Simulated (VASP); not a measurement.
# CaHg (Pm-3m) in VASP: vibrations by perturbation theory with PBEsol

Aim: the vibrations by perturbation theory of CaHg with PBEsol.

All numbers are computed with VASP 6.6.1; they aren't measurements. Logs are shortened: lines on timing, memory, paths and dates and some standing lists are left out, and cuts for length are marked.

### 1 The cell of the first run

Symmetry: Pm-3m, No. 221, cubic system. The conventional cell has a = 3.719 Å, b = 3.719 Å, c = 3.719 Å, α = 90.00°, β = 90.00°, γ = 90.00°. Within 4.2 Å of Ca (site symmetry m-3m) lie 8 Hg at 3.22 Å and 6 Ca at 3.72 Å. Hg (site symmetry m-3m) has 8 Ca at 3.22 Å and 6 Hg at 3.72 Å within 4.2 Å.

### 2 Vibrations by perturbation theory, PBEsol

The input, INCAR:

```
PREC = Accurate
ENCUT = 520
EDIFF = 1E-8
ISMEAR = -1
SIGMA = 0.05
LREAL = False
LASPH = True
NELM = 80
ALGO = Normal
ISIF = 2
LWAVE = False
LCHARG = False
GGA = PS
IBRION = 8
NSW = 1
```

The input, KPOINTS:

```
regular mesh
0
Gamma
  10 10 10
```

The input, POSCAR:

```
CaHg
1.0
    3.7193545490      0.0000000000      0.0000000000
    0.0000000000      3.7193545490      0.0000000000
    0.0000000000      0.0000000000      3.7193545490
Ca Hg
1 1
Direct
    0.0000000000      0.0000000000      0.0000000000
    0.5000000000      0.5000000000      0.5000000000
```

Potentials or basis: VASP PAW PBE potentials, release 64 (Ca_sv, Hg).

Command:

```bash
$ cat potpaw_PBE.64/Ca_sv/POTCAR potpaw_PBE.64/Hg/POTCAR > POTCAR
$ mpirun -np 1 vasp_std > vasp.out
```

OUTCAR:

```text
PREC = Accurate
   ENCUT = 520
   EDIFF = 1E-8
   ISMEAR = -1
   LREAL = False
   LASPH = True
   NELM = 80
   ISIF = 2
   GGA = PS
   IBRION = 8
   NSW = 1

 ion  position               nearest neighbor table
   1  0.000  0.000  0.000-   2 3.22   2 3.22   2 3.22   2 3.22   2 3.22   2 3.22   2 3.22   2 3.22

   2  0.500  0.500  0.500-   1 3.22   1 3.22   1 3.22   1 3.22   1 3.22   1 3.22   1 3.22   1 3.22

  LATTYP: Found a simple cubic cell.
 ALAT       =     3.7193545490

  Lattice vectors:

 A1 = (   3.7193545490,   0.0000000000,   0.0000000000)
 A2 = (   0.0000000000,   3.7193545490,   0.0000000000)
 A3 = (   0.0000000000,   0.0000000000,   3.7193545490)

Analysis of symmetry for initial positions (statically):
=====================================================================
 Subroutine PRICEL returns:
 Original cell was already a primitive cell.

 Routine SETGRP: Setting up the symmetry group for a
 simple cubic supercell.

 Subroutine GETGRP returns: Found 48 space group operations
 (whereof 48 operations were pure point group operations)
 out of a pool of 48 trial point group operations.

The static configuration has the point symmetry O_h .

Analysis of symmetry for dynamics (positions and initial velocities):
=====================================================================
 Subroutine PRICEL returns:
 Original cell was already a primitive cell.

 Routine SETGRP: Setting up the symmetry group for a
 simple cubic supercell.

 Subroutine GETGRP returns: Found 48 space group operations
 (whereof 48 operations were pure point group operations)
 out of a pool of 48 trial point group operations.

The dynamic configuration has the point symmetry O_h .

 Subroutine INISYM returns: Found 48 space group operations
 (whereof 48 operations are pure point group operations),
 and found     1 'primitive' translations

----------------------------------------------------------------------------------------

                                     Primitive cell

  volume of cell :      51.4521

  direct lattice vectors                    reciprocal lattice vectors
     3.719354549  0.000000000  0.000000000     0.268863854  0.000000000  0.000000000
     0.000000000  3.719354549  0.000000000     0.000000000  0.268863854  0.000000000
     0.000000000  0.000000000  3.719354549     0.000000000  0.000000000  0.268863854

  length of vectors
     3.719354549  3.719354549  3.719354549     0.268863854  0.268863854  0.268863854

  position of ions in fractional coordinates (direct lattice)
     0.000000000  0.000000000  0.000000000
     0.500000000  0.500000000  0.500000000

  ion indices of the primitive-cell ions
   primitive index   ion index
                 1           1
                 2           2

----------------------------------------------------------------------------------------

 KPOINTS: regular mesh

Automatic generation of k-mesh.
 Grid dimensions read from file:
 generate k-points for:   10   10   10

 Generating k-lattice:

  Cartesian coordinates                     Fractional coordinates (reciprocal lattice)
     0.026886385  0.000000000  0.000000000     0.100000000  0.000000000  0.000000000
     0.000000000  0.026886385  0.000000000     0.000000000  0.100000000  0.000000000
     0.000000000  0.000000000  0.026886385     0.000000000  0.000000000  0.100000000

  Length of vectors
     0.026886385  0.026886385  0.026886385

  Shift w.r.t. Gamma in fractional coordinates (k-lattice)
     0.000000000  0.000000000  0.000000000

 Subroutine IBZKPT returns following result:
 ===========================================

 Found     56 irreducible k-points:

 Following reciprocal coordinates:
            Coordinates               Weight
  0.000000  0.000000  0.000000      1.000000
  0.100000  0.000000  0.000000      6.000000
  0.200000  0.000000  0.000000      6.000000
  0.300000  0.000000  0.000000      6.000000
  0.400000  0.000000  0.000000      6.000000
  0.500000  0.000000  0.000000      3.000000
[... 16 lines left out ...]
  0.200000  0.100000  0.100000     24.000000
  0.300000  0.100000  0.100000     24.000000
 [... further k-points ...]
   k-points           NKPTS =     56   k-points in BZ     NKDIM =     56   number of bands    NBANDS=     15
[... 16 lines left out ...]
   NELM   =     80;   NELMIN=  2; NELMDL= -5     # of ELM steps
   EDIFF  = 0.1E-07   stopping-criterion for ELM
   LREAL  =      F    real-space projection
   EDIFFG = 0.1E-06   stopping-criterion for IOM
   NSW    =      1    number of steps for IOM
   IBRION =      8    ionic relax: 0-MD 1-quasi-New 2-CG
   NFREE  =      0    steps in history (QN), initial steepest desc. (CG)
   ISIF   =      2    stress and relaxation
   ISYM   =      2    0-nonsym 1-usesym 2-fastsym
   POTIM  = 0.5000    time-step for ionic-motion
   TEBEG  =    0.0;   TEEND  =   0.0 temperature during run
   PSTRESS=    0.0 pullay stress
   NELECT =      22.0000    total number of electrons
   NUPDOWN=      -1.0000    fix difference up-down
   EMIN   =  10.00;   EMAX   =-10.00  energy-range for DOS
   EFERMI =   0.00;   METHOD = LEGACY
   ISMEAR =    -1;   SIGMA  =   0.05  broadening in eV -4-tet -1-fermi 0-gaus
   EFERMI_NEDOS =   21; number of points for ismear=-14 and -15
   IALGO  =     38    algorithm
   IMIX   =      4    mixing-type and parameters
     AMIX     =   0.40;   BMIX     =  1.00
     AMIX_MAG =   1.60;   BMIX_MAG =  1.00
  volume/ion in A,a.u.               =      25.73       173.61
  Fermi-wavevector in a.u.,A,eV,Ry     =   1.233336  2.330667 20.696069  1.521118
  Thomas-Fermi vector in A             =   2.368071
   LORBIT       =      0    0 simple, 1 ext, 2 COOP (PROOUT), +10 PAW based schemes
   GGA     = PS    functional components
   LHFCALC =     F    Hartree Fock is set to
   AEXX    =    0.0000 exact exchange contribution
   IVDW    =     0    specifies the selected vdW correction
   LEPSILON=     F    determine dielectric tensor
   LRPA    =     F    only Hartree local field effects (RPA)
 non-spin polarized calculation
  energy-cutoff  :      520.00
  volume of cell :       51.45
 maximum number of plane-waves:      1406
 NGX is ok and might be reduce to    28
   NGX = 13   NGY = 13   NGZ = 13

--------------------------------------- Ionic step        1  -------------------------------------------

 number of electron      21.9999997 magnetization

 Free energy of the ion-electron system (eV)
  ---------------------------------------------------
  ext. energy  EPLUGINS =         0.00000000
  ---------------------------------------------------
  free energy    TOTEN  =        -3.94944046 eV

  energy without entropy =       -3.94045452  energy(sigma->0) =       -3.94494749

 E-fermi :   3.1834     XC(G=0): -10.0660

 val. band max:        3.1776851194   @ k =   0.5000   0.4000   0.1000
 cond. band min:       3.1948673930   @ k =   0.3000   0.3000   0.1000
 fundamental gap:      0.0171822737
 Fermi energy:         3.1833513546

 k-point     1 :       0.0000    0.0000    0.0000
  band No.  band energies     occupation
      1     -37.7494      2.00000
      2     -18.7977      2.00000
      3     -18.7977      2.00000
      4     -18.7977      2.00000
      5      -4.2401      2.00000
      6      -4.2401      2.00000
      7      -4.1681      2.00000
      8      -3.7121      2.00000
      9      -3.7121      2.00000
     10      -3.7121      2.00000
     11       5.0948      0.00000
     12       5.0948      0.00000
     13       7.8504      0.00000
     14       7.8504      0.00000
[... 401 lines left out ...]
      2     -18.8932      2.00000
      3     -18.8037      2.00000
      4     -18.8028      2.00000
      5      -4.1153      2.00000
      6      -3.9817      2.00000
      7      -3.8589      2.00000
      8      -3.8259      2.00000
      9      -3.7260      2.00000
     10      -2.7665      2.00000
     11       2.7097      1.99985
     12       4.9630      0.00000
     13       5.7509      0.00000
     14       5.9073      0.00000
     15       7.4659      0.00000

 [... further k-points ...]

------------------------ aborting loop because EDIFF is reached ----------------------------------------

  FORCE on cell =-STRESS in cart. coord.  units (eV):
  Direction    XX          YY          ZZ          XY          YZ          ZX
  --------------------------------------------------------------------------------------
  -------------------------------------------------------------------------------------
  Total        0.0270010      0.0270010      0.0270010     -0.0000000     -0.0000000     -0.0000000
  in kB        0.8407918      0.8407918      0.8407918     -0.0000000     -0.0000000     -0.0000000
  external PRESSURE =       0.8407918 kB  Pullay stress =       0.0000000 kB

 VOLUME and BASIS-vectors are now :
 -----------------------------------------------------------------------------
  energy-cutoff  :      520.00
  volume of cell :       51.45
      direct lattice vectors                 reciprocal lattice vectors
     3.719354549  0.000000000  0.000000000     0.268863854  0.000000000  0.000000000
     0.000000000  3.719354549  0.000000000     0.000000000  0.268863854  0.000000000
     0.000000000  0.000000000  3.719354549     0.000000000  0.000000000  0.268863854

 POSITION                                       TOTAL-FORCE (eV/Angst)
 -----------------------------------------------------------------------------------
      0.00000      0.00000      0.00000         0.000000      0.000000      0.000000
      1.85968      1.85968      1.85968         0.000000      0.000000      0.000000
 -----------------------------------------------------------------------------------
    total drift:                                0.000000      0.000000      0.000000

  FREE ENERGIE OF THE ION-ELECTRON SYSTEM (eV)
  ---------------------------------------------------
  free  energy   TOTEN  =        -3.9494404617 eV

  energy  without entropy=       -3.9404545202  energy(sigma->0) =       -3.94494749

[... ionic steps 2 to 3 ...]

--------------------------------------- Ionic step        4  -------------------------------------------

------------------------ aborting loop because EDIFF is reached ----------------------------------------

[... ionic steps 5 to 6 ...]

--------------------------------------- Ionic step        7  -------------------------------------------

 Free energy of the ion-electron system (eV)
  ---------------------------------------------------
  ---------------------------------------------------
  free energy    TOTEN  =        -0.37240363 eV

  energy without entropy =       -0.37240363

------------------------ aborting loop because EDIFF is reached ----------------------------------------

 INTERNAL STRAIN TENSOR  FOR ION    2  DIRECTION 1   (eV/Angst):
 -----------------------------------------------------------------------------
    -0.00566 -0.00000  0.00000
     0.00000  0.00621  0.00000
    -0.00000  0.00000  0.00621

 INTERNAL STRAIN TENSOR FOR ION    2 for displacements in x,y,z  (eV/Angst):
          X           Y           Z          XY          YZ          ZX
  --------------------------------------------------------------------------------
  x     0.00000     0.00000     0.00000     0.00000     0.00000     0.00000
  y     0.00000     0.00000     0.00000     0.00000     0.00000     0.00000
  z     0.00000     0.00000     0.00000     0.00000     0.00000     0.00000

 SECOND DERIVATIVES (NOT SYMMETRIZED)
 ------------------------------------
               1X          1Y          1Z          2X          2Y          2Z
  1X    -2.187399   -0.000000    0.000000    2.187399    0.000000   -0.000000
  1Y    -0.000000   -2.187399    0.000000    0.000000    2.187399   -0.000000
  1Z     0.000000    0.000000   -2.187399   -0.000000   -0.000000    2.187399
  2X     2.193917   -0.000000    0.000000   -2.193917    0.000000   -0.000000
  2Y     0.000000    2.193917   -0.000000   -0.000000   -2.193917    0.000000
  2Z     0.000000    0.000000    2.193917   -0.000000   -0.000000   -2.193917

 Eigenvectors and eigenvalues of the dynamical matrix
 ----------------------------------------------------

   1 f  =    4.001511 THz    25.142236 2PiTHz  133.476045 cm-1    16.548913 meV
             X         Y         Z           dx          dy          dz
      0.000000  0.000000  0.000000     0.912720    0.000000   -0.000000
      1.859677  1.859677  1.859677    -0.408585    0.000000    0.000000
[... 21 lines left out ...]
   6 f/i=    0.002220 THz     0.013950 2PiTHz    0.074057 cm-1     0.009182 meV
             X         Y         Z           dx          dy          dz
      0.000000  0.000000  0.000000     0.015208    0.013912    0.408065
      1.859677  1.859677  1.859677     0.033972    0.031077    0.911558

--------------------------------------------------------------------------------------------------------

 ELASTIC MODULI CONTR FROM IONIC RELAXATION (kBar)
 Direction    XX          YY          ZZ          XY          YZ          ZX
 --------------------------------------------------------------------------------
 XX           0.0000      0.0000      0.0000      0.0000      0.0000      0.0000
 YY           0.0000      0.0000      0.0000      0.0000      0.0000      0.0000
 ZZ           0.0000      0.0000      0.0000      0.0000      0.0000      0.0000
 XY           0.0000      0.0000      0.0000      0.0000      0.0000      0.0000
 YZ           0.0000      0.0000      0.0000      0.0000      0.0000      0.0000
 ZX           0.0000      0.0000      0.0000      0.0000      0.0000      0.0000
 --------------------------------------------------------------------------------
```

Wall time 11 min (1 thread of Oxide Virtual Turin-like, shared host); peak memory 0.33 GiB.

Results:

```
Highest phonon frequency at Γ : 133 cm⁻¹
```

Phonon frequencies in cm⁻¹ (negative: imaginary):
```
              q point        frequencies
(0.000, 0.000, 0.000)  0 0 0 133 133 133
```

Caveat: the PAW data sets were made with another functional, which shifts forces and pressure a little; spin-orbit coupling is left out, which moves the levels of the heavy elements.
